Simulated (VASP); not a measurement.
# BAsO4: NMR shieldings, part 2 of 3

Aim: NMR shielding tensors and field gradients of BAsO4. The cell has space group I-4. The start is a cell from a database of measured crystal structures.

VASP 6.6.1, plane waves and PAW; the level of theory is named at each step.

So far. Step 2 (Ground state): The cell has a gap of 5.02 eV on this mesh and a pressure of +4.1 GPa, which holds the misfit of the given cell and coordinates with this functional, and any error of cutoff, mesh and data sets. Spin-orbit coupling is left out, which can shift or reorder these edges. Forces of up to 2.1 eV/Å remain in these settings, which points to faulty coordinates in the entry.

The database entry behind the starting cell is an old determination (1934), so it need not match the best structure at ambient conditions.

## Step 3: Shielding tensors

This step: chemical shifts by linear response (GIPAW), LDA; plane waves and PAW (As, O, B) (VASP 6.6.1).

LCHIMAG computes the induced currents by linear response. It needs tightly converged orbitals and a cutoff well above the default; LEFG adds the field gradients at no cost.

The input, INCAR:

```
SYSTEM = BAsO4
PREC = Accurate
ENCUT = 560
EDIFF = 1E-09
NELM = 100
ISMEAR = 0
SIGMA = 0.01
LREAL = .FALSE.
ALGO = Normal
GGA = CA
NBANDS = 22
LWAVE = .FALSE.
LCHARG = .FALSE.
KPAR = 2
LCHIMAG = .TRUE.
LEFG = .TRUE.
DQ = 0.001
ICHIBARE = 1
LNMR_SYM_RED = .TRUE.
```

The input, POSCAR:

```
BAsO4
1.0
   -2.2290000000      2.2290000000      3.3980000000
    2.2290000000     -2.2290000000      3.3980000000
    2.2290000000      2.2290000000     -3.3980000000
As O B
1 4 1
Direct
    0.0000000000      0.0000000000      0.0000000000
    0.0200000000      0.6000000000      0.9000000000
    0.8800000000      0.9800000000      0.5800000000
    0.7000000000      0.1200000000      0.1000000000
    0.4000000000      0.3000000000      0.4200000000
    0.7500000000      0.2500000000      0.5000000000
```

The input, KPOINTS:

```
Automatic mesh
0
Gamma
6 6 6
0 0 0
```

The projector-augmented-wave data sets are As, O and B (LDA family, release 64).

On the command line:

```sh
mpirun -np 2 vasp_std
```

What it wrote:

```text
[banner, memory and clock lines left out]
running    2 mpi-ranks, on    1 nodes
 distrk:  each k-point on    1 cores,    2 groups
 distr:  one band on    1 cores,    1 groups

 POSCAR found type information on POSCAR AsO B
 POSCAR found :  3 types and       6 ions
 LDA part: xc-table for (Slater(with rela. corr.)+CA(PZ))
 , standard interpolation
 POSCAR, INCAR and KPOINTS ok, starting setup
 FFT: planning ... GRIDC
 FFT: planning ... GRID_SOFT
 FFT: planning ... GRID
 WAVECAR not read
 entering main loop
       N       E                     dE             d eps       ncg     rms          rms(c)
DAV:   1     0.182208028786E+03    0.18221E+03   -0.18106E+04  1584   0.145E+03
DAV:   2    -0.407938717064E+02   -0.22300E+03   -0.21474E+03  2138   0.313E+02
DAV:   3    -0.511887441559E+02   -0.10395E+02   -0.10350E+02  2010   0.703E+01
DAV:   4    -0.512862923375E+02   -0.97548E-01   -0.97487E-01  1950   0.765E+00
DAV:   5    -0.512876261456E+02   -0.13338E-02   -0.13336E-02  1992   0.886E-01    0.165E+01
DAV:   6    -0.459109957724E+02    0.53766E+01   -0.17009E+01  1968   0.288E+01    0.615E+00
DAV:   7    -0.457970294023E+02    0.11397E+00   -0.81471E-01  2004   0.605E+00    0.310E+00
DAV:   8    -0.457203110027E+02    0.76718E-01   -0.92649E-02  2004   0.250E+00    0.423E-01
DAV:   9    -0.457167263879E+02    0.35846E-02   -0.15244E-02  1968   0.844E-01    0.184E-01
DAV:  10    -0.457165533307E+02    0.17306E-03   -0.92510E-04  1968   0.250E-01    0.961E-02
DAV:  11    -0.457165593279E+02   -0.59971E-05   -0.11054E-04  1908   0.766E-02    0.371E-02
DAV:  12    -0.457165616009E+02   -0.22730E-05   -0.18882E-05  1974   0.305E-02    0.440E-03
DAV:  13    -0.457165617527E+02   -0.15176E-06   -0.44996E-07  1932   0.535E-03    0.137E-03
DAV:  14    -0.457165617776E+02   -0.24897E-07   -0.83213E-08  1962   0.233E-03    0.623E-04
DAV:  15    -0.457165617773E+02    0.24238E-09   -0.16887E-08  1998   0.100E-03    0.217E-04
DAV:  16    -0.457165617776E+02   -0.27558E-09   -0.66396E-10  1350   0.198E-04
ion   1
     0.0000000    -0.0000000     0.0000000     0.4005734     0.0000000    -0.0000000
     0.0000490    -0.0000000     0.0000000     0.4005734     0.0000000    -0.0000000
     0.0000675    -0.0000000     0.0000000     0.4005734     0.0000000    -0.0000000
     0.0000929    -0.0000000     0.0000000     0.4005734     0.0000000    -0.0000000
     0.0001280    -0.0000000     0.0000000     0.4005734     0.0000000    -0.0000000

     0.0000000    -0.0000000    -0.0000000    18.0710228     0.0000000    -0.0000000
     0.0000490    -0.0000000    -0.0000000    18.0703202     0.0000000    -0.0000000
     0.0000675    -0.0000000    -0.0000000    18.0699212     0.0000000    -0.0000000
     0.0000929    -0.0000000    -0.0000000    18.0692714     0.0000000    -0.0000000
     0.0001280    -0.0000000    -0.0000000    18.0682182     0.0000000    -0.0000000

ion   2
     0.0000000     4.4023788     9.3394868     2.8709125   -29.4834413    -9.5131381
     0.0000293     4.4023788     9.3394867     2.8709125   -29.4834410    -9.5131380
     0.0000403     4.4023787     9.3394866     2.8709125   -29.4834408    -9.5131379
     0.0000555     4.4023787     9.3394865     2.8709124   -29.4834404    -9.5131378
     0.0000765     4.4023786     9.3394863     2.8709124   -29.4834396    -9.5131375

     0.0000000    11.6328372    27.4625324     9.5243970   -96.2103402   -31.4612252
     0.0000293    11.6328345    27.4625257     9.5243945   -96.2103153   -31.4612170
     0.0000403    11.6328327    27.4625211     9.5243928   -96.2102986   -31.4612115
     0.0000555    11.6328296    27.4625134     9.5243900   -96.2102701   -31.4612022
     0.0000765    11.6328244    27.4625004     9.5243852   -96.2102222   -31.4611864

ion   3
     0.0000000    -4.4023788    29.4834413     2.8709125     9.3394868     9.5131381
     0.0000293    -4.4023788    29.4834410     2.8709125     9.3394867     9.5131380
     0.0000403    -4.4023787    29.4834408     2.8709125     9.3394866     9.5131379
     0.0000555    -4.4023787    29.4834404     2.8709124     9.3394865     9.5131378
     0.0000765    -4.4023786    29.4834396     2.8709124     9.3394863     9.5131375

     0.0000000   -11.6328372    96.2103402     9.5243970    27.4625324    31.4612252
     0.0000293   -11.6328345    96.2103153     9.5243945    27.4625257    31.4612170
     0.0000403   -11.6328327    96.2102986     9.5243928    27.4625211    31.4612115
     0.0000555   -11.6328296    96.2102701     9.5243900    27.4625134    31.4612022
     0.0000765   -11.6328244    96.2102222     9.5243852    27.4625004    31.4611864

ion   4
     0.0000000     4.4023788    -9.3394868     2.8709125    29.4834413    -9.5131381
     0.0000293     4.4023788    -9.3394867     2.8709125    29.4834410    -9.5131380
     0.0000403     4.4023787    -9.3394866     2.8709125    29.4834408    -9.5131379
     0.0000555     4.4023787    -9.3394865     2.8709124    29.4834404    -9.5131378
     0.0000765     4.4023786    -9.3394863     2.8709124    29.4834396    -9.5131375

     0.0000000    11.6328372   -27.4625324     9.5243970    96.2103402   -31.4612252
     0.0000293    11.6328345   -27.4625257     9.5243945    96.2103153   -31.4612170
     0.0000403    11.6328327   -27.4625211     9.5243928    96.2102986   -31.4612115
     0.0000555    11.6328296   -27.4625134     9.5243900    96.2102701   -31.4612022
     0.0000765    11.6328244   -27.4625004     9.5243852    96.2102222   -31.4611864

ion   5
     0.0000000    -4.4023788   -29.4834413     2.8709125    -9.3394868     9.5131381
     0.0000293    -4.4023788   -29.4834410     2.8709125    -9.3394867     9.5131380
     0.0000403    -4.4023787   -29.4834408     2.8709125    -9.3394866     9.5131379
     0.0000555    -4.4023787   -29.4834404     2.8709124    -9.3394865     9.5131378
     0.0000765    -4.4023786   -29.4834396     2.8709124    -9.3394863     9.5131375

     0.0000000   -11.6328372   -96.2103402     9.5243970   -27.4625324    31.4612252
     0.0000293   -11.6328345   -96.2103153     9.5243945   -27.4625257    31.4612170
     0.0000403   -11.6328327   -96.2102986     9.5243928   -27.4625211    31.4612115
     0.0000555   -11.6328296   -96.2102701     9.5243900   -27.4625134    31.4612022
     0.0000765   -11.6328244   -96.2102222     9.5243852   -27.4625004    31.4611864

ion   6
     0.0000000    -0.0000000     0.0000000    -2.5534274    -0.0000000    -0.0000000
     0.0000257    -0.0000000     0.0000000    -2.5534274    -0.0000000    -0.0000000
     0.0000354    -0.0000000     0.0000000    -2.5534274    -0.0000000    -0.0000000
     0.0000487    -0.0000000     0.0000000    -2.5534274    -0.0000000    -0.0000000
[...]
RMM:   2    -0.109911107206E+03   -0.42375E+01   -0.13201E+01  3080   0.130E+01
RMM:   3    -0.110214641982E+03   -0.30353E+00   -0.56262E-01  3092   0.266E+00
RMM:   4    -0.110232677457E+03   -0.18035E-01   -0.48034E-02  3152   0.678E-01
RMM:   5    -0.110233786287E+03   -0.11088E-02   -0.19879E-03  3126   0.151E-01
RMM:   6    -0.110233846881E+03   -0.60594E-04   -0.15209E-04  3143   0.393E-02
RMM:   7    -0.110233852037E+03   -0.51553E-05   -0.99797E-06  3127   0.998E-03
RMM:   8    -0.110233852462E+03   -0.42550E-06   -0.10720E-06  2882   0.271E-03
RMM:   9    -0.110233852507E+03   -0.45154E-07   -0.81003E-08  2552   0.749E-04
RMM:  10    -0.110233852512E+03   -0.45538E-08   -0.10754E-08  1923   0.237E-04
RMM:  11    -0.110233852513E+03   -0.58606E-09   -0.10801E-09  1545   0.998E-05
BDIR= 3  IDIR= 1  IQ=  0
DAV:   1    -0.431229297365E+03   -0.43123E+03   -0.10678E-10  1140   0.800E-05
DAV:   2    -0.431229297365E+03    0.15461E-10   -0.76796E-12  1092   0.250E-05
       N       E                     dE             d eps       ncg     rms
RMM:   1    -0.105677970086E+03   -0.10568E+03   -0.14733E+02  2563   0.604E+01
RMM:   2    -0.109915580837E+03   -0.42376E+01   -0.13196E+01  3080   0.130E+01
RMM:   3    -0.110218628714E+03   -0.30305E+00   -0.56000E-01  3091   0.266E+00
RMM:   4    -0.110236746249E+03   -0.18118E-01   -0.48393E-02  3149   0.681E-01
RMM:   5    -0.110237870686E+03   -0.11244E-02   -0.20133E-03  3115   0.152E-01
RMM:   6    -0.110237932002E+03   -0.61317E-04   -0.15187E-04  3134   0.393E-02
RMM:   7    -0.110237937167E+03   -0.51651E-05   -0.99994E-06  3111   0.100E-02
RMM:   8    -0.110237937593E+03   -0.42611E-06   -0.10691E-06  2866   0.271E-03
RMM:   9    -0.110237937639E+03   -0.45080E-07   -0.80668E-08  2531   0.749E-04
RMM:  10    -0.110237937643E+03   -0.45259E-08   -0.10613E-08  1913   0.237E-04
RMM:  11    -0.110237937644E+03   -0.58729E-09   -0.10817E-09  1533   0.999E-05
BDIR= 3  IDIR= 1  IQ=  1
DAV:   1    -0.431230149962E+03   -0.43123E+03   -0.28553E-02  1710   0.105E+00
DAV:   2    -0.431230301743E+03   -0.15178E-03   -0.15178E-03  1998   0.265E-01
DAV:   3    -0.431230303050E+03   -0.13071E-05   -0.13071E-05  1860   0.232E-02
DAV:   4    -0.431230303082E+03   -0.31803E-07   -0.31807E-07  2004   0.345E-03
DAV:   5    -0.431230303083E+03   -0.10012E-08   -0.10152E-08  1592   0.524E-04
DAV:   6    -0.431230303083E+03   -0.61334E-10   -0.37288E-10  1428   0.125E-04
       N       E                     dE             d eps       ncg     rms
RMM:   1    -0.105681680511E+03   -0.10568E+03   -0.14735E+02  2564   0.604E+01
RMM:   2    -0.109919364459E+03   -0.42377E+01   -0.13190E+01  3080   0.130E+01
RMM:   3    -0.110222077808E+03   -0.30271E+00   -0.55885E-01  3092   0.266E+00
RMM:   4    -0.110240152422E+03   -0.18075E-01   -0.48277E-02  3150   0.681E-01
RMM:   5    -0.110241273849E+03   -0.11214E-02   -0.20088E-03  3124   0.152E-01
RMM:   6    -0.110241335020E+03   -0.61172E-04   -0.15126E-04  3140   0.393E-02
RMM:   7    -0.110241340182E+03   -0.51617E-05   -0.99862E-06  3124   0.100E-02
RMM:   8    -0.110241340609E+03   -0.42686E-06   -0.10736E-06  2884   0.272E-03
RMM:   9    -0.110241340654E+03   -0.45026E-07   -0.80700E-08  2550   0.749E-04
RMM:  10    -0.110241340659E+03   -0.45457E-08   -0.10722E-08  1927   0.237E-04
RMM:  11    -0.110241340659E+03   -0.58294E-09   -0.10747E-09  1544   0.995E-05
BDIR= 3  IDIR= 2  IQ= -1
DAV:   1    -0.431228327780E+03   -0.43123E+03   -0.28781E-02  1722   0.105E+00
DAV:   2    -0.431228478045E+03   -0.15027E-03   -0.15027E-03  1968   0.264E-01
DAV:   3    -0.431228479314E+03   -0.12688E-05   -0.12688E-05  1910   0.230E-02
DAV:   4    -0.431228479343E+03   -0.28556E-07   -0.28569E-07  1986   0.338E-03
DAV:   5    -0.431228479343E+03   -0.85595E-09   -0.85187E-09  1602   0.494E-04
       N       E                     dE             d eps       ncg     rms
RMM:   1    -0.106037309622E+03   -0.10604E+03   -0.15041E+02  2548   0.605E+01
RMM:   2    -0.110224803960E+03   -0.41875E+01   -0.12115E+01  3076   0.130E+01
RMM:   3    -0.110547940773E+03   -0.32314E+00   -0.56749E-01  3096   0.270E+00
RMM:   4    -0.110566017619E+03   -0.18077E-01   -0.46507E-02  3149   0.687E-01
RMM:   5    -0.110567220408E+03   -0.12028E-02   -0.22214E-03  3135   0.158E-01
RMM:   6    -0.110567288835E+03   -0.68427E-04   -0.17503E-04  3139   0.407E-02
RMM:   7    -0.110567294607E+03   -0.57715E-05   -0.10500E-05  3130   0.101E-02
RMM:   8    -0.110567295047E+03   -0.44000E-06   -0.11211E-06  2863   0.272E-03
RMM:   9    -0.110567295098E+03   -0.51259E-07   -0.88703E-08  2516   0.760E-04
RMM:  10    -0.110567295102E+03   -0.46769E-08   -0.13297E-08  1978   0.235E-04
RMM:  11    -0.110567295103E+03   -0.43370E-09   -0.59402E-10  1524   0.890E-05
BDIR= 3  IDIR= 2  IQ=  0
DAV:   1    -0.431229297365E+03   -0.43123E+03   -0.10698E-10  1140   0.800E-05
DAV:   2    -0.431229297365E+03    0.43030E-10   -0.81220E-12  1092   0.250E-05
       N       E                     dE             d eps       ncg     rms
RMM:   1    -0.106035020922E+03   -0.10604E+03   -0.15039E+02  2548   0.605E+01
RMM:   2    -0.110221970968E+03   -0.41870E+01   -0.12116E+01  3076   0.130E+01
RMM:   3    -0.110545185017E+03   -0.32321E+00   -0.56812E-01  3096   0.270E+00
RMM:   4    -0.110563229451E+03   -0.18044E-01   -0.46321E-02  3145   0.686E-01
RMM:   5    -0.110564430867E+03   -0.12014E-02   -0.22195E-03  3123   0.158E-01
RMM:   6    -0.110564500271E+03   -0.69404E-04   -0.17791E-04  3134   0.411E-02
RMM:   7    -0.110564506091E+03   -0.58206E-05   -0.10490E-05  3114   0.101E-02
RMM:   8    -0.110564506531E+03   -0.44019E-06   -0.11224E-06  2849   0.272E-03
RMM:   9    -0.110564506582E+03   -0.51055E-07   -0.87652E-08  2494   0.758E-04
RMM:  10    -0.110564506587E+03   -0.46655E-08   -0.13157E-08  1967   0.235E-04
RMM:  11    -0.110564506588E+03   -0.44290E-09   -0.60857E-10  1513   0.893E-05
BDIR= 3  IDIR= 2  IQ=  1
DAV:   1    -0.431229950882E+03   -0.43123E+03   -0.28780E-02  1716   0.105E+00
DAV:   2    -0.431230101151E+03   -0.15027E-03   -0.15027E-03  1974   0.264E-01
DAV:   3    -0.431230102420E+03   -0.12688E-05   -0.12688E-05  1904   0.230E-02
DAV:   4    -0.431230102449E+03   -0.28487E-07   -0.28570E-07  1992   0.338E-03
DAV:   5    -0.431230102449E+03   -0.90597E-09   -0.85268E-09  1590   0.494E-04
       N       E                     dE             d eps       ncg     rms
RMM:   1    -0.106032126394E+03   -0.10603E+03   -0.15038E+02  2548   0.605E+01
RMM:   2    -0.110218483287E+03   -0.41864E+01   -0.12116E+01  3076   0.130E+01
RMM:   3    -0.110541738295E+03   -0.32326E+00   -0.56837E-01  3096   0.270E+00
RMM:   4    -0.110559797603E+03   -0.18059E-01   -0.46423E-02  3150   0.686E-01
RMM:   5    -0.110560990547E+03   -0.11929E-02   -0.21915E-03  3133   0.157E-01
RMM:   6    -0.110561059553E+03   -0.69006E-04   -0.17794E-04  3141   0.411E-02
RMM:   7    -0.110561065386E+03   -0.58331E-05   -0.10492E-05  3131   0.101E-02
RMM:   8    -0.110561065827E+03   -0.44053E-06   -0.11225E-06  2866   0.272E-03
RMM:   9    -0.110561065878E+03   -0.51394E-07   -0.88957E-08  2515   0.761E-04
RMM:  10    -0.110561065883E+03   -0.47134E-08   -0.13421E-08  1980   0.235E-04
RMM:  11    -0.110561065883E+03   -0.43352E-09   -0.58623E-10  1520   0.882E-05
       N       E                     dE             d eps       ncg     rms
RLQ:   1    -0.152944501112E+01   -0.15294E+01   -0.31543E+00  2692   0.753E+00
RLQ:   2    -0.160865224331E+01   -0.79207E-01   -0.19707E-01  3095   0.141E+00
RLQ:   3    -0.161278878714E+01   -0.41365E-02   -0.66367E-03  3057   0.269E-01
RLQ:   4    -0.161304848742E+01   -0.25970E-03   -0.69959E-04  3126   0.751E-02
RLQ:   5    -0.161307102722E+01   -0.22540E-04   -0.35610E-05  3045   0.172E-02
RLQ:   6    -0.161307256148E+01   -0.15343E-05   -0.45312E-06  2935   0.495E-03
RLQ:   7    -0.161307268333E+01   -0.12185E-06   -0.19563E-07  2639   0.117E-03
RLQ:   8    -0.161307269358E+01   -0.10250E-07   -0.25807E-08  2309   0.370E-04
RLQ:   9    -0.161307269479E+01   -0.12045E-08   -0.22232E-09  1637   0.128E-04
RLQ:  10    -0.161307269491E+01   -0.12464E-09   -0.30139E-10  1393   0.739E-05
```

Wall time 37 min (2 MPI ranks of AMD EPYC 7R43, shared host); peak memory 0.79 GiB; 73 min of CPU time.

(Continued in part 3 of 3.)

[Lines on the potential files, build, host, timing and source positions are cut from VASP's logs without a mark.]

[Logs are printed without paths, hosts, clocks, repeated set-up lines and the standing remarks that a program may print on its own settings, such as how far it seeks lower states.]

[Hosts, paths, dates, database ids (printed as entryN), source tags and the programs' standing remarks are cut or masked in the printed files.]
